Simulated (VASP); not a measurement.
LiCNO, 4 atoms in the cell. It takes space group R3m (No. 160, trigonal). Conventional cell: a = 3.197 Å, b = 3.197 Å, c = 13.890 Å, α = 90.00°, β = 90.00°, γ = 120.00°. Around Li (site symmetry 3m) lie 3 N at 2.12 Å and 3 O at 2.22 Å. C (site symmetry 3m) has 1 N at 1.16 Å and 1 O at 1.19 Å as nearest neighbours. N (site symmetry 3m) is surrounded by 1 C at 1.16 Å. Around O (site symmetry 3m) lie 1 C at 1.19 Å. The cell comes from a database or a generator and needn't be the stable form of this composition.

```yaml
Program: VASP 6.6.1
Task: single point
Functional: PBE
Potentials_or_basis: VASP PAW PBE potentials, release 64 (Li_sv, C, N, O)
Cutoff: 520 eV
k_mesh: 3 × 3 × 3
Occupations: tetrahedron
Spin: no spin polarisation
Dipole_correction: no
Charge: 0.5
Further_INCAR_settings: ALGO = Normal; EDIFF = 1e-07; NBANDS = 17; NELECT = 17.5
```

Potentials or basis: VASP PAW PBE potentials, release 64 (Li_sv, C, N, O).

Launch:

```bash
$ cat potpaw_PBE.64/Li_sv/POTCAR potpaw_PBE.64/C/POTCAR potpaw_PBE.64/N/POTCAR potpaw_PBE.64/O/POTCAR > POTCAR
$ mpirun -np 1 vasp_std > vasp.out
```

Hardware: 1 thread of AMD EPYC 9R45 96-Core Processor (Zen 5), on a shared host.

**Question.** How long does it take, and how much memory?

**Answer.** Run time: 9.6 s on 1 thread of AMD EPYC 9R45 96-Core Processor (Zen 5), on a shared host, peak memory 0.2 GiB. Counts: scf iterations 16, k points 6.
